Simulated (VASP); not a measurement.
# SrSn2As2 (R-3m) in VASP: notebook, part 2 of 2

VASP 6.6.1. Earlier steps stand in the parts before.

**3. Single point, PBEsol**

This run uses another cell than the first one, of 29.45 Å³/atom.

INCAR reads:

```
SYSTEM = SrSn2As2
ALGO = Normal
EDIFF = 1E-6
ENCUT = 520
GGA = PS
ISIF = 2
ISMEAR = -1
LASPH = .TRUE.
LCHARG = .TRUE.
LELF = .TRUE.
LREAL = .FALSE.
LVHAR = .TRUE.
LWAVE = .FALSE.
NBANDS = 32
NELM = 80
PREC = Accurate
SIGMA = 0.1
```

KPOINTS reads:

```
k-points
0
G
  5 5 5
  0 0 0
```

POSCAR reads:

```
SrSn2As2
1.0
    2.1566216639      1.2451258255      9.1401637722
   -2.1566216639      1.2451258255      9.1401637722
    0.0000000000     -2.4902526769      9.1401637722
Sr Sn As
1 2 2
Direct
    0.0000000000      0.0000000000      0.0000000000
    0.2086000000      0.2086000000      0.2086000000
    0.7914000000      0.7914000000      0.7914000000
    0.4073600000      0.4073600000      0.4073600000
    0.5926400000      0.5926400000      0.5926400000
```

Potentials or basis: VASP PAW PBE potentials, release 64 (Sr_sv, Sn_d, As).

Launch:

```
cat potpaw_PBE.64/Sr_sv/POTCAR potpaw_PBE.64/Sn_d/POTCAR potpaw_PBE.64/As/POTCAR > POTCAR
mpirun -np 1 vasp_std > vasp.out
```

OUTCAR:

```text
SYSTEM = SrSn2As2
   EDIFF = 1E-6
   ENCUT = 520
   GGA = PS
   ISIF = 2
   ISMEAR = -1
   LASPH = .TRUE.
   LREAL = .FALSE.
   NELM = 80
   PREC = Accurate

 ion  position               nearest neighbor table
   1  0.000  0.000  0.000-   5 3.21   4 3.21   5 3.21   5 3.21   4 3.21   4 3.21   2 4.23   3 4.23
                             2 4.23   3 4.23   2 4.23   3 4.23
   2  0.209  0.209  0.209-   5 2.85   5 2.85   5 2.85   3 3.39   3 3.39   3 3.39   1 4.23   1 4.23
                             1 4.23
   3  0.791  0.791  0.791-   4 2.85   4 2.85   4 2.85   2 3.39   2 3.39   2 3.39   1 4.23   1 4.23
                             1 4.23
   4  0.407  0.407  0.407-   3 2.85   3 2.85   3 2.85   1 3.21   1 3.21   1 3.21
   5  0.593  0.593  0.593-   2 2.85   2 2.85   2 2.85   1 3.21   1 3.21   1 3.21

  LATTYP: Found a trigonal (rhomboedric) cell.
 ALAT       =     9.4733283014
 COS(alpha) =     0.8963491721

  Lattice vectors:

 A1 = (   2.1566216639,   1.2451258255,   9.1401637722)
 A2 = (  -2.1566216639,   1.2451258255,   9.1401637722)
 A3 = (   0.0000000000,  -2.4902526769,   9.1401637722)

[... 172 lines left out ...]

 E-fermi :   4.7760     XC(G=0):  -9.4068

 val. band max:        4.6942085418   @ k =   0.2000   0.2000   0.2000
 cond. band min:       4.8402162191   @ k =   0.0000   0.0000   0.0000
 fundamental gap:      0.1460076773
 Fermi energy:         4.7760173960

 k-point     1 :       0.0000    0.0000    0.0000
  band No.  band energies     occupation
      1     -30.9418      2.00000
      2     -16.8223      2.00000
      3     -16.8223      2.00000
      4     -16.7871      2.00000
      5     -16.7871      2.00000
      6     -16.7731      2.00000
[... 654 lines left out ...]
     31       8.3270      0.00000
     32       8.4704      0.00000

------------------------ aborting loop because EDIFF is reached ----------------------------------------

  FORCE on cell =-STRESS in cart. coord.  units (eV):
  Direction    XX          YY          ZZ          XY          YZ          ZX
  --------------------------------------------------------------------------------------
  -------------------------------------------------------------------------------------
  Total       -3.2167945     -3.2167949     -3.4434668      0.0000000      0.0000001      0.0000000
  in kB      -34.9978486    -34.9978525    -37.4639812      0.0000000      0.0000014      0.0000000
  external PRESSURE =     -35.8198941 kB  Pullay stress =       0.0000000 kB

 VOLUME and BASIS-vectors are now :
 -----------------------------------------------------------------------------
  energy-cutoff  :      520.00
  volume of cell :      147.26
      direct lattice vectors                 reciprocal lattice vectors
     2.156621664  1.245125825  9.140163772     0.231844096  0.133855244  0.036469082
    -2.156621664  1.245125825  9.140163772    -0.231844096  0.133855244  0.036469082
     0.000000000 -2.490252677  9.140163772     0.000000000 -0.267710488  0.036469067

 POSITION                                       TOTAL-FORCE (eV/Angst)
 -----------------------------------------------------------------------------------
      0.00000      0.00000      0.00000         0.000000     -0.000000     -0.000000
      0.00000     -0.00000      5.71991         0.000000     -0.000000      0.257347
      0.00000     -0.00000     21.70058         0.000000      0.000000     -0.257347
      0.00000     -0.00000     11.17001         0.000000     -0.000000      0.093963
      0.00000     -0.00000     16.25048         0.000000      0.000000     -0.093963
 -----------------------------------------------------------------------------------
    total drift:                                0.000000      0.000000     -0.000000

  FREE ENERGIE OF THE ION-ELECTRON SYSTEM (eV)
  ---------------------------------------------------
  free  energy   TOTEN  =       -23.2261000131 eV

  energy  without entropy=      -23.2116837285  energy(sigma->0) =      -23.21889187
```

OSZICAR:

```text
N       E                     dE             d eps       ncg     rms          rms(c)
DAV:   1     0.429761564978E+03    0.42976E+03   -0.22280E+04  1240   0.176E+03
DAV:   2     0.323814384659E+02   -0.39738E+03   -0.38073E+03  1232   0.469E+02
DAV:   3    -0.210312625697E+02   -0.53413E+02   -0.50980E+02  1544   0.154E+02
DAV:   4    -0.237252055385E+02   -0.26939E+01   -0.26697E+01  1792   0.333E+01
DAV:   5    -0.238675509149E+02   -0.14235E+00   -0.14228E+00  2040   0.652E+00    0.171E+01
DAV:   6    -0.232275074506E+02    0.64004E+00   -0.11262E+00  1664   0.678E+00    0.859E+00
DAV:   7    -0.232293211312E+02   -0.18137E-02   -0.49081E-01  1592   0.258E+00    0.256E+00
DAV:   8    -0.232262961052E+02    0.30250E-02   -0.25135E-02  2016   0.107E+00    0.651E-01
DAV:   9    -0.232260220029E+02    0.27410E-03   -0.50543E-03  1720   0.309E-01    0.188E-01
DAV:  10    -0.232260708242E+02   -0.48821E-04   -0.81467E-04  1744   0.134E-01    0.621E-02
DAV:  11    -0.232260966942E+02   -0.25870E-04   -0.67995E-05  1536   0.386E-02    0.216E-02
DAV:  12    -0.232260996382E+02   -0.29439E-05   -0.10380E-05  1512   0.146E-02    0.757E-03
DAV:  13    -0.232261000131E+02   -0.37498E-06   -0.10159E-06  1008   0.595E-03
   1 F= -.23226100E+02 E0= -.23218892E+02  d E =-.144163E-01
```

It took 16 min on 1 thread of Intel Xeon 8259CL, shared host; peak memory 0.67 GiB.

Results:

| Property | Result |
| --- | --- |
| Free energy | -23.2261 eV |
| Pressure | -3.6 GPa |
| Largest force | 0.257 eV/Å |
| Band gap on the k mesh | 0.11 eV |

Forces in eV/Å, atoms in the order of the input:
```
Sr   0.000  0.000  0.000
Sn   0.000  0.000  0.257
Sn   0.000  0.000 -0.257
As   0.000  0.000  0.094
As   0.000  0.000 -0.094
```

Stress tensor (GPa, compression positive):
```
-3.50  0.00  0.00
 0.00 -3.50  0.00
 0.00  0.00 -3.75
```

Caveat: the cell stands under tension; the smearing spreads over this small gap; semilocal functionals underestimate gaps, and a narrow one can read as zero; the PAW data sets were made with another functional, which shifts forces and pressure a little; spin-orbit coupling is left out, which moves the levels of the heavy elements.

**4. Single point, PBEsol**

This run uses another cell than the first one, of 30.54 Å³/atom.

INCAR reads:

```
SYSTEM = SrSn2As2
PREC = Accurate
ENCUT = 520
EDIFF = 1E-6
ISMEAR = -1
SIGMA = 0.1
LREAL = .FALSE.
LASPH = .TRUE.
NELM = 100
ALGO = Normal
ISIF = 2
LWAVE = .FALSE.
LCHARG = .FALSE.
GGA = PS
NBANDS = 32
```

KPOINTS reads:

```
regular mesh
0
G
  5 5 5
  0 0 0
```

POSCAR: that of step 3 with these lines changed.

```diff
@@ -2,5 +2,5 @@
 1.0
-    2.1566216639      1.2451258255      9.1401637722
-   -2.1566216639      1.2451258255      9.1401637722
-    0.0000000000     -2.4902526769      9.1401637722
+    2.1829245204      1.2603117834      9.2516401706
+   -2.1829245204      1.2603117834      9.2516401706
+    0.0000000000     -2.5206246053      9.2516401706
 Sr Sn As
```

Potentials or basis: VASP PAW PBE potentials, release 64 (Sr_sv, Sn_d, As).

Launch:

```
cat potpaw_PBE.64/Sr_sv/POTCAR potpaw_PBE.64/Sn_d/POTCAR potpaw_PBE.64/As/POTCAR > POTCAR
mpirun -np 1 vasp_std > vasp.out
```

OUTCAR:

```text
SYSTEM = SrSn2As2
   PREC = Accurate
   ENCUT = 520
   EDIFF = 1E-6
   ISMEAR = -1
   LREAL = .FALSE.
   LASPH = .TRUE.
   NELM = 100
   ISIF = 2
   GGA = PS

 ion  position               nearest neighbor table
   1  0.000  0.000  0.000-   5 3.25   4 3.25   5 3.25   5 3.25   4 3.25   4 3.25   2 4.28   3 4.28
                             2 4.28   3 4.28   2 4.28   3 4.28
   2  0.209  0.209  0.209-   5 2.89   5 2.89   5 2.89   3 3.43   3 3.43   3 3.43   1 4.28   1 4.28
                             1 4.28
   3  0.791  0.791  0.791-   4 2.89   4 2.89   4 2.89   2 3.43   2 3.43   2 3.43   1 4.28   1 4.28
                             1 4.28
   4  0.407  0.407  0.407-   3 2.89   3 2.89   3 2.89   1 3.25   1 3.25   1 3.25
   5  0.593  0.593  0.593-   2 2.89   2 2.89   2 2.89   1 3.25   1 3.25   1 3.25

  LATTYP: Found a trigonal (rhomboedric) cell.
 ALAT       =     9.5888680823
 COS(alpha) =     0.8963491721

  Lattice vectors:

 A1 = (   2.1829245204,   1.2603117834,   9.2516401706)
 A2 = (  -2.1829245204,   1.2603117834,   9.2516401706)
 A3 = (   0.0000000000,  -2.5206246053,   9.2516401706)

Analysis of symmetry for initial positions (statically):
=====================================================================
 Subroutine PRICEL returns:
 Original cell was already a primitive cell.

 Routine SETGRP: Setting up the symmetry group for a
 trigonal (rhombohedral) supercell.

 Subroutine GETGRP returns: Found 12 space group operations
 (whereof 12 operations were pure point group operations)
 out of a pool of 12 trial point group operations.

The static configuration has the point symmetry D_3d.

Analysis of symmetry for dynamics (positions and initial velocities):
=====================================================================
 Subroutine PRICEL returns:
 Original cell was already a primitive cell.

 Routine SETGRP: Setting up the symmetry group for a
 trigonal (rhombohedral) supercell.
[... 122 lines left out ...]
   IALGO  =     38    algorithm
   IMIX   =      4    mixing-type and parameters
     AMIX     =   0.40;   BMIX     =  1.00
     AMIX_MAG =   1.60;   BMIX_MAG =  1.00
  volume/ion in A,a.u.               =      30.54       206.12
  Fermi-wavevector in a.u.,A,eV,Ry     =   1.113080  2.103416 16.856893  1.238947
  Thomas-Fermi vector in A             =   2.249661
   LORBIT       =      0    0 simple, 1 ext, 2 COOP (PROOUT), +10 PAW based schemes
   GGA     = PS    functional components
   LHFCALC =     F    Hartree Fock is set to
   AEXX    =    0.0000 exact exchange contribution
   IVDW    =     0    specifies the selected vdW correction
   LEPSILON=     F    determine dielectric tensor
   LRPA    =     F    only Hartree local field effects (RPA)
 non-spin polarized calculation
  energy-cutoff  :      520.00
  volume of cell :      152.72
 maximum number of plane-waves:      4132
   NGX = 35   NGY = 35   NGZ = 35

 number of electron      47.9999999 magnetization

 Free energy of the ion-electron system (eV)
  ---------------------------------------------------
  ext. energy  EPLUGINS =         0.00000000
  ---------------------------------------------------
  free energy    TOTEN  =       -23.08350414 eV

  energy without entropy =      -23.06874519  energy(sigma->0) =      -23.07612466

 E-fermi :   4.4242     XC(G=0):  -9.2533

 val. band max:        4.3346299536   @ k =   0.2000   0.2000   0.2000
 cond. band min:       4.4766797023   @ k =   0.0000   0.0000   0.0000
 fundamental gap:      0.1420497487
 Fermi energy:         4.4241742961

 k-point     1 :       0.0000    0.0000    0.0000
  band No.  band energies     occupation
      1     -31.3258      2.00000
      2     -17.1262      2.00000
      3     -17.1262      2.00000
      4     -17.0958      2.00000
      5     -17.0958      2.00000
      6     -17.0822      2.00000
[... 654 lines left out ...]
     31       7.9279      0.00000
     32       8.1216      0.00000

------------------------ aborting loop because EDIFF is reached ----------------------------------------

  FORCE on cell =-STRESS in cart. coord.  units (eV):
  Direction    XX          YY          ZZ          XY          YZ          ZX
  --------------------------------------------------------------------------------------
  -------------------------------------------------------------------------------------
  Total       -4.5882459     -4.5882464     -4.5981803     -0.0000000      0.0000002      0.0000000
  in kB      -48.1360500    -48.1360553    -48.2402737     -0.0000000      0.0000018      0.0000000
  external PRESSURE =     -48.1707930 kB  Pullay stress =       0.0000000 kB

 VOLUME and BASIS-vectors are now :
 -----------------------------------------------------------------------------
  energy-cutoff  :      520.00
  volume of cell :      152.72
      direct lattice vectors                 reciprocal lattice vectors
     2.182924520  1.260311783  9.251640171     0.229050522  0.132242373  0.036029652
    -2.182924520  1.260311783  9.251640171    -0.229050522  0.132242373  0.036029652
     0.000000000 -2.520624605  9.251640171     0.000000000 -0.264484746  0.036029638

 POSITION                                       TOTAL-FORCE (eV/Angst)
 -----------------------------------------------------------------------------------
      0.00000      0.00000      0.00000         0.000000      0.000000      0.000000
      0.00000     -0.00000      5.78968         0.000000     -0.000000      0.383750
      0.00000     -0.00000     21.96524         0.000000      0.000000     -0.383750
      0.00000     -0.00000     11.30624         0.000000     -0.000000      0.148508
      0.00000     -0.00000     16.44868         0.000000      0.000000     -0.148508
 -----------------------------------------------------------------------------------
    total drift:                               -0.000000      0.000000     -0.000000

  FREE ENERGIE OF THE ION-ELECTRON SYSTEM (eV)
  ---------------------------------------------------
  free  energy   TOTEN  =       -23.0835041378 eV

  energy  without entropy=      -23.0687451860  energy(sigma->0) =      -23.07612466
```

OSZICAR:

```text
N       E                     dE             d eps       ncg     rms          rms(c)
DAV:   1     0.428405935891E+03    0.42841E+03   -0.22318E+04  1240   0.173E+03
DAV:   2     0.307464907532E+02   -0.39766E+03   -0.38219E+03  1248   0.471E+02
DAV:   3    -0.208621381057E+02   -0.51609E+02   -0.49907E+02  1504   0.152E+02
DAV:   4    -0.235610186831E+02   -0.26989E+01   -0.26754E+01  1752   0.339E+01
DAV:   5    -0.237299804907E+02   -0.16896E+00   -0.16885E+00  2072   0.698E+00    0.160E+01
DAV:   6    -0.230814025529E+02    0.64858E+00   -0.11826E+00  1624   0.667E+00    0.806E+00
DAV:   7    -0.230856109589E+02   -0.42084E-02   -0.47416E-01  1632   0.251E+00    0.256E+00
DAV:   8    -0.230836996356E+02    0.19113E-02   -0.25662E-02  2128   0.103E+00    0.641E-01
DAV:   9    -0.230834125619E+02    0.28707E-03   -0.41519E-03  1736   0.285E-01    0.189E-01
DAV:  10    -0.230834723450E+02   -0.59783E-04   -0.77799E-04  1760   0.131E-01    0.593E-02
DAV:  11    -0.230835017500E+02   -0.29405E-04   -0.70882E-05  1504   0.398E-02    0.202E-02
DAV:  12    -0.230835037392E+02   -0.19892E-05   -0.11717E-05  1560   0.154E-02    0.804E-03
DAV:  13    -0.230835041378E+02   -0.39855E-06   -0.13150E-06  1064   0.678E-03
   1 F= -.23083504E+02 E0= -.23076125E+02  d E =-.147590E-01
```

stdout:

```text
POSCAR found type information on POSCAR SrSnAs
 POSCAR found :  3 types and       5 ions
 scaLAPACK will be used
 -----------------------------------------------------------------------------
|                                                                             |
|                                                                             |
|     You enforced a specific xc type in the INCAR file but a different       |
|     I HOPE YOU KNOW WHAT YOU ARE DOING!                                     |
|                                                                             |
 -----------------------------------------------------------------------------

 LDA part: xc-table for (Slater+PW92), standard interpolation
 POSCAR, INCAR and KPOINTS ok, starting setup
 FFT: planning ... GRIDC
 FFT: planning ... GRID_SOFT
 FFT: planning ... GRID
 WAVECAR not read
 entering main loop
```

It took 14 min on 1 thread of Intel Xeon 8259CL, shared host; peak memory 0.72 GiB.

Results:

| Item | Value |
| --- | --- |
| Free energy | -23.0835 eV |
| Pressure | -4.8 GPa |
| Largest force | 0.384 eV/Å |
| Band gap on the k mesh | 0.09 eV |

Forces on the atoms (eV/Å):
```
Sr   0.000  0.000  0.000
Sn   0.000  0.000  0.384
Sn   0.000  0.000 -0.384
As   0.000  0.000  0.149
As   0.000  0.000 -0.149
```

Caveat: the cell stands under tension; the smearing spreads over this small gap; semilocal functionals underestimate gaps, and a narrow one can read as zero; the PAW data sets were made with another functional, which shifts forces and pressure a little; spin-orbit coupling is left out, which moves the levels of the heavy elements.

**5. Overview**

```tsv
cell	gap on the mesh (eV)	pressure (GPa)	largest force (eV/Å)
a = 9.355 Å, angles 26.3°, 5 atoms	0.12	-2.0	0.12
a = 9.473 Å, angles 26.3°, 5 atoms	0.11	-3.6	0.26
a = 9.589 Å, angles 26.3°, 5 atoms	0.09	-4.8	0.38
```

Alike in all rows: task single point; level PBEsol; potentials or basis VASP PAW PBE potentials, release 64 (Sr_sv, Sn_d, As); no spin polarisation; k mesh 5 × 5 × 5; cutoff (eV) 520; smearing fermi-dirac 0.1 eV.

Caveats: the smearing spreads over this small gap; semilocal functionals underestimate gaps, and a narrow one can read as zero; the PAW data sets were made with another functional, which shifts forces and pressure a little; spin-orbit coupling is left out, which moves the levels of the heavy elements; the cell stands under tension (at least some runs).

Absolute energies hang on the potentials; compare differences alone.

The gap in the log of VASP goes by the Fermi energy; the results here count the filled bands.